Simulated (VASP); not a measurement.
# Bi5Sb (C2/m) in VASP: single point with PBE

Aim: the single point of Bi5Sb with PBE.

Everything below comes from runs of VASP 6.6.1. Logs are shortened: lines on timing, memory, paths and dates and some standing lists are left out, and cuts for length are marked.

**1. The cell of the first run**

It takes space group C2/m (No. 12, monoclinic). The conventional cell has a = 9.199 Å, b = 6.502 Å, c = 7.258 Å, α = 90.00°, β = 108.42°, γ = 90.00°. Within 4.2 Å of Bi (site symmetry m) lie 1 Sb at 3.21 Å and 5 Bi at 3.25 to 3.33 Å. Bi (site symmetry m) has 1 Sb at 3.19 Å and 5 Bi at 3.25 to 3.29 Å within 4.2 Å. Bi (site symmetry 2/m) has 4 Bi at 3.25 to 3.27 Å and 2 Sb at 3.25 Å within 4.3 Å. Within 4.2 Å of Sb (site symmetry 2/m) lie 6 Bi at 3.19 to 3.25 Å.

**2. Single point, PBE**

Input file INCAR:

```
ALGO = Normal
EDIFF = 1E-6
ENCUT = 520
GGA = PE
ISIF = 2
ISMEAR = 0
LASPH = T
LCHARG = F
LREAL = F
LWAVE = F
NBANDS = 49
NELM = 100
PREC = Accurate
SIGMA = 0.1
```

Input file KPOINTS:

```
k-points
0
Gamma
  8 8 6
```

Input file POSCAR:

```
Bi5Sb
1.0
    3.2537963067     -3.2509078913     -3.2510192785
    3.2537963067     -3.2509078913      3.2510192785
   -3.2442544469     -6.4922739227      0.0000000000
Bi Sb
5 1
Direct
    0.3281236424      0.3281236424      0.6681362694
    0.1635210342      0.1635210342      0.3268411638
    0.8364789658      0.8364789658      0.6731588362
    0.6718763576      0.6718763576      0.3318637306
    0.5000000000      0.5000000000      0.0000000000
    0.0000000000      0.0000000000      0.0000000000
```

Potentials or basis: VASP PAW PBE potentials, release 64 (Bi_d, Sb).

On the command line:

```bash
> cat potpaw_PBE.64/Bi_d/POTCAR potpaw_PBE.64/Sb/POTCAR > POTCAR
> mpirun -np 1 vasp_std > vasp.out
```

OUTCAR:

```text
EDIFF = 1E-6
   ENCUT = 520
   GGA = PE
   ISIF = 2
   ISMEAR = 0
   LASPH = T
   LREAL = F
   NELM = 100
   PREC = Accurate

 ion  position               nearest neighbor table
   1  0.328  0.328  0.668-   6 3.21   3 3.25   3 3.25   5 3.27   2 3.29   4 3.33
   2  0.164  0.164  0.327-   6 3.19   5 3.25   4 3.25   4 3.25   3 3.25   1 3.29
   3  0.836  0.836  0.673-   6 3.19   5 3.25   1 3.25   1 3.25   2 3.25   4 3.29
   4  0.672  0.672  0.332-   6 3.21   2 3.25   2 3.25   5 3.27   3 3.29   1 3.33
   5  0.500  0.500  0.000-   2 3.25   3 3.25   6 3.25   6 3.25   1 3.27   4 3.27
   6  0.000  0.000  0.000-   2 3.19   3 3.19   1 3.21   4 3.21   5 3.25   5 3.25

  LATTYP: Found a base centered monoclinic cell.
 ALAT       =     9.1990418030
 B/A-ratio  =     0.7068169377
 C/A-ratio  =     0.7889670875
 COS(beta)  =    -0.3160265873

  Lattice vectors:

 A1 = (  -3.2537963067,   3.2509078913,   3.2510192785)
 A2 = (  -3.2537963067,   3.2509078913,  -3.2510192785)
 A3 = (  -3.2442544469,  -6.4922739227,   0.0000000000)

Analysis of symmetry for initial positions (statically):
=====================================================================
 Subroutine PRICEL returns:
 Original cell was already a primitive cell.

 Routine SETGRP: Setting up the symmetry group for a
 base centered monoclinic supercell.

 Subroutine GETGRP returns: Found  4 space group operations
 (whereof  4 operations were pure point group operations)
 out of a pool of  4 trial point group operations.

The static configuration has the point symmetry C_2h.

Analysis of symmetry for dynamics (positions and initial velocities):
=====================================================================
 Subroutine PRICEL returns:
 Original cell was already a primitive cell.

 Routine SETGRP: Setting up the symmetry group for a
 base centered monoclinic supercell.

 Subroutine GETGRP returns: Found  4 space group operations
 (whereof  4 operations were pure point group operations)
 out of a pool of  4 trial point group operations.

The dynamic configuration has the point symmetry C_2h.

 Subroutine INISYM returns: Found  4 space group operations
 (whereof  4 operations are pure point group operations),
 and found     1 'primitive' translations

----------------------------------------------------------------------------------------

                                     Primitive cell

  volume of cell :     205.9281
[... 94 lines left out ...]
   LASPH  =      T    aspherical Exc in radial PAW
   ENCUT  =  520.0 eV  38.22 Ry    6.18 a.u.  10.47 10.47 13.49*2*pi/ulx,y,z
   NELM   =    100;   NELMIN=  2; NELMDL= -5     # of ELM steps
   EDIFF  = 0.1E-05   stopping-criterion for ELM
   LREAL  =      F    real-space projection
   EDIFFG = 0.1E-04   stopping-criterion for IOM
   NSW    =      0    number of steps for IOM
   IBRION =     -1    ionic relax: 0-MD 1-quasi-New 2-CG
   NFREE  =      0    steps in history (QN), initial steepest desc. (CG)
   ISIF   =      2    stress and relaxation
   ISYM   =      2    0-nonsym 1-usesym 2-fastsym
   POTIM  = 0.5000    time-step for ionic-motion
   TEBEG  =    0.0;   TEEND  =   0.0 temperature during run
   PSTRESS=    0.0 pullay stress
   NELECT =      80.0000    total number of electrons
   NUPDOWN=      -1.0000    fix difference up-down
   EMIN   =  10.00;   EMAX   =-10.00  energy-range for DOS
   EFERMI =   0.00;   METHOD = LEGACY
   ISMEAR =     0;   SIGMA  =   0.10  broadening in eV -4-tet -1-fermi 0-gaus
   EFERMI_NEDOS =   21; number of points for ismear=-14 and -15
   IALGO  =     38    algorithm
   IMIX   =      4    mixing-type and parameters
     AMIX     =   0.40;   BMIX     =  1.00
     AMIX_MAG =   1.60;   BMIX_MAG =  1.00
  volume/ion in A,a.u.               =      34.32       231.61
  Fermi-wavevector in a.u.,A,eV,Ry     =   1.194537  2.257348 19.414410  1.426919
  Thomas-Fermi vector in A             =   2.330525
   LORBIT       =      0    0 simple, 1 ext, 2 COOP (PROOUT), +10 PAW based schemes
   GGA     = PE    functional components
   LHFCALC =     F    Hartree Fock is set to
   AEXX    =    0.0000 exact exchange contribution
   IVDW    =     0    specifies the selected vdW correction
   LEPSILON=     F    determine dielectric tensor
   LRPA    =     F    only Hartree local field effects (RPA)
 non-spin polarized calculation
 Gauss-broadening in eV      SIGMA  =   0.10
  energy-cutoff  :      520.00
  volume of cell :      205.93
 maximum number of plane-waves:      5578
 NGX is ok and might be reduce to    42
   NGX = 21   NGY = 21   NGZ = 27

 number of electron      80.0000003 magnetization

 Free energy of the ion-electron system (eV)
  ---------------------------------------------------
  ext. energy  EPLUGINS =         0.00000000
  ---------------------------------------------------
  free energy    TOTEN  =       -23.28703030 eV

  energy without entropy =      -23.27124351  energy(sigma->0) =      -23.27913691

 E-fermi :   6.3890     XC(G=0):  -9.5793

 val. band max:        6.3887361909   @ k =   0.1250   0.1250   0.1667
 cond. band min:       6.3899122285   @ k =  -0.2500   0.2500   0.3333
 fundamental gap:      0.0011760376
 Fermi energy:         6.3890160397

 k-point     1 :       0.0000    0.0000    0.0000
  band No.  band energies     occupation
      1     -16.5121      2.00000
      2     -16.4968      2.00000
      3     -16.4356      2.00000
      4     -16.3903      2.00000
      5     -16.3896      2.00000
      6     -16.3766      2.00000
[... 1237 lines left out ...]
     48      10.5513      0.00000
     49      11.2968      0.00000

 [... further k-points ...]
[... 5 lines left out ...]
  --------------------------------------------------------------------------------------
  -------------------------------------------------------------------------------------
  Total       -0.0866872     -0.0735526     -0.0618757     -0.0194900      0.0000000      0.0000000
  in kB       -0.6744502     -0.5722597     -0.4814099     -0.1516375      0.0000000      0.0000000
  external PRESSURE =      -0.5760399 kB  Pullay stress =       0.0000000 kB

 VOLUME and BASIS-vectors are now :
 -----------------------------------------------------------------------------
  energy-cutoff  :      520.00
  volume of cell :      205.93
      direct lattice vectors                 reciprocal lattice vectors
     3.253796307 -3.250907891 -3.251019278     0.102494562 -0.051217561 -0.153797919
     3.253796307 -3.250907891  3.251019278     0.102494562 -0.051217561  0.153797919
    -3.244254447 -6.492273923  0.000000000    -0.102645200 -0.102736400  0.000000000

 POSITION                                       TOTAL-FORCE (eV/Angst)
 -----------------------------------------------------------------------------------
     -0.03231     -6.47112      0.00000         0.004687      0.002094     -0.000000
      0.00377     -3.18513      0.00000         0.004936      0.004053     -0.000000
      3.25957     -9.80896      0.00000        -0.004936     -0.004053     -0.000000
      3.29565     -6.52297      0.00000        -0.004687     -0.002094     -0.000000
      3.25380     -3.25091      0.00000        -0.000000      0.000000      0.000000
      0.00000      0.00000      0.00000        -0.000000      0.000000     -0.000000
 -----------------------------------------------------------------------------------
    total drift:                                0.000000      0.000000     -0.000000

  FREE ENERGIE OF THE ION-ELECTRON SYSTEM (eV)
  ---------------------------------------------------
  free  energy   TOTEN  =       -23.2870303022 eV

  energy  without entropy=      -23.2712435127  energy(sigma->0) =      -23.27913691
```

It took 13 min on 1 thread of Intel Xeon Platinum 8375C at 2.90GHz (Ice Lake), shared host; peak memory 0.9 GiB.

What came out:

| Item | Value |
| --- | --- |
| Free energy | -23.2870 eV |
| Pressure | -0.1 GPa |
| Largest force | 0.006 eV/Å |
| Band gap on the k mesh | zero (bands 40 and 41 overlap by 2.92 eV) |

Forces in eV/Å, atoms in the order of the input:
```
Bi   0.005  0.002  0.000
Bi   0.005  0.004  0.000
Bi  -0.005 -0.004  0.000
Bi  -0.005 -0.002  0.000
Bi   0.000  0.000  0.000
Sb   0.000  0.000  0.000
```

Levels at points of the mesh, in eV from the Fermi level:
```tsv
k point	band 37	band 38	band 39	band 40	band 41	band 42	band 43	band 44
(0.00, 0.00, 0.00)	-2.09	-2.07	-2.00	-1.18	-0.96	2.73	3.12	3.13
(0.50, 0.00, 0.00)	-1.24	0.29	0.37	0.84	0.89	0.93	0.97	0.99
(0.50, 0.50, 0.00)	-2.41	-0.45	-0.21	-0.19	-0.07	1.40	1.45	4.56
(0.00, 0.00, 0.50)	-3.04	-1.20	-0.99	0.33	0.46	0.51	0.63	2.69
(0.50, 0.00, 0.50)	-1.01	-0.97	-0.93	-0.90	-0.75	-0.41	-0.31	1.22
(0.50, 0.50, 0.50)	-1.35	-1.32	-1.31	1.38	1.43	2.35	2.37	2.46
```

Caveat: spin-orbit coupling is left out, which moves the levels of the heavy elements.
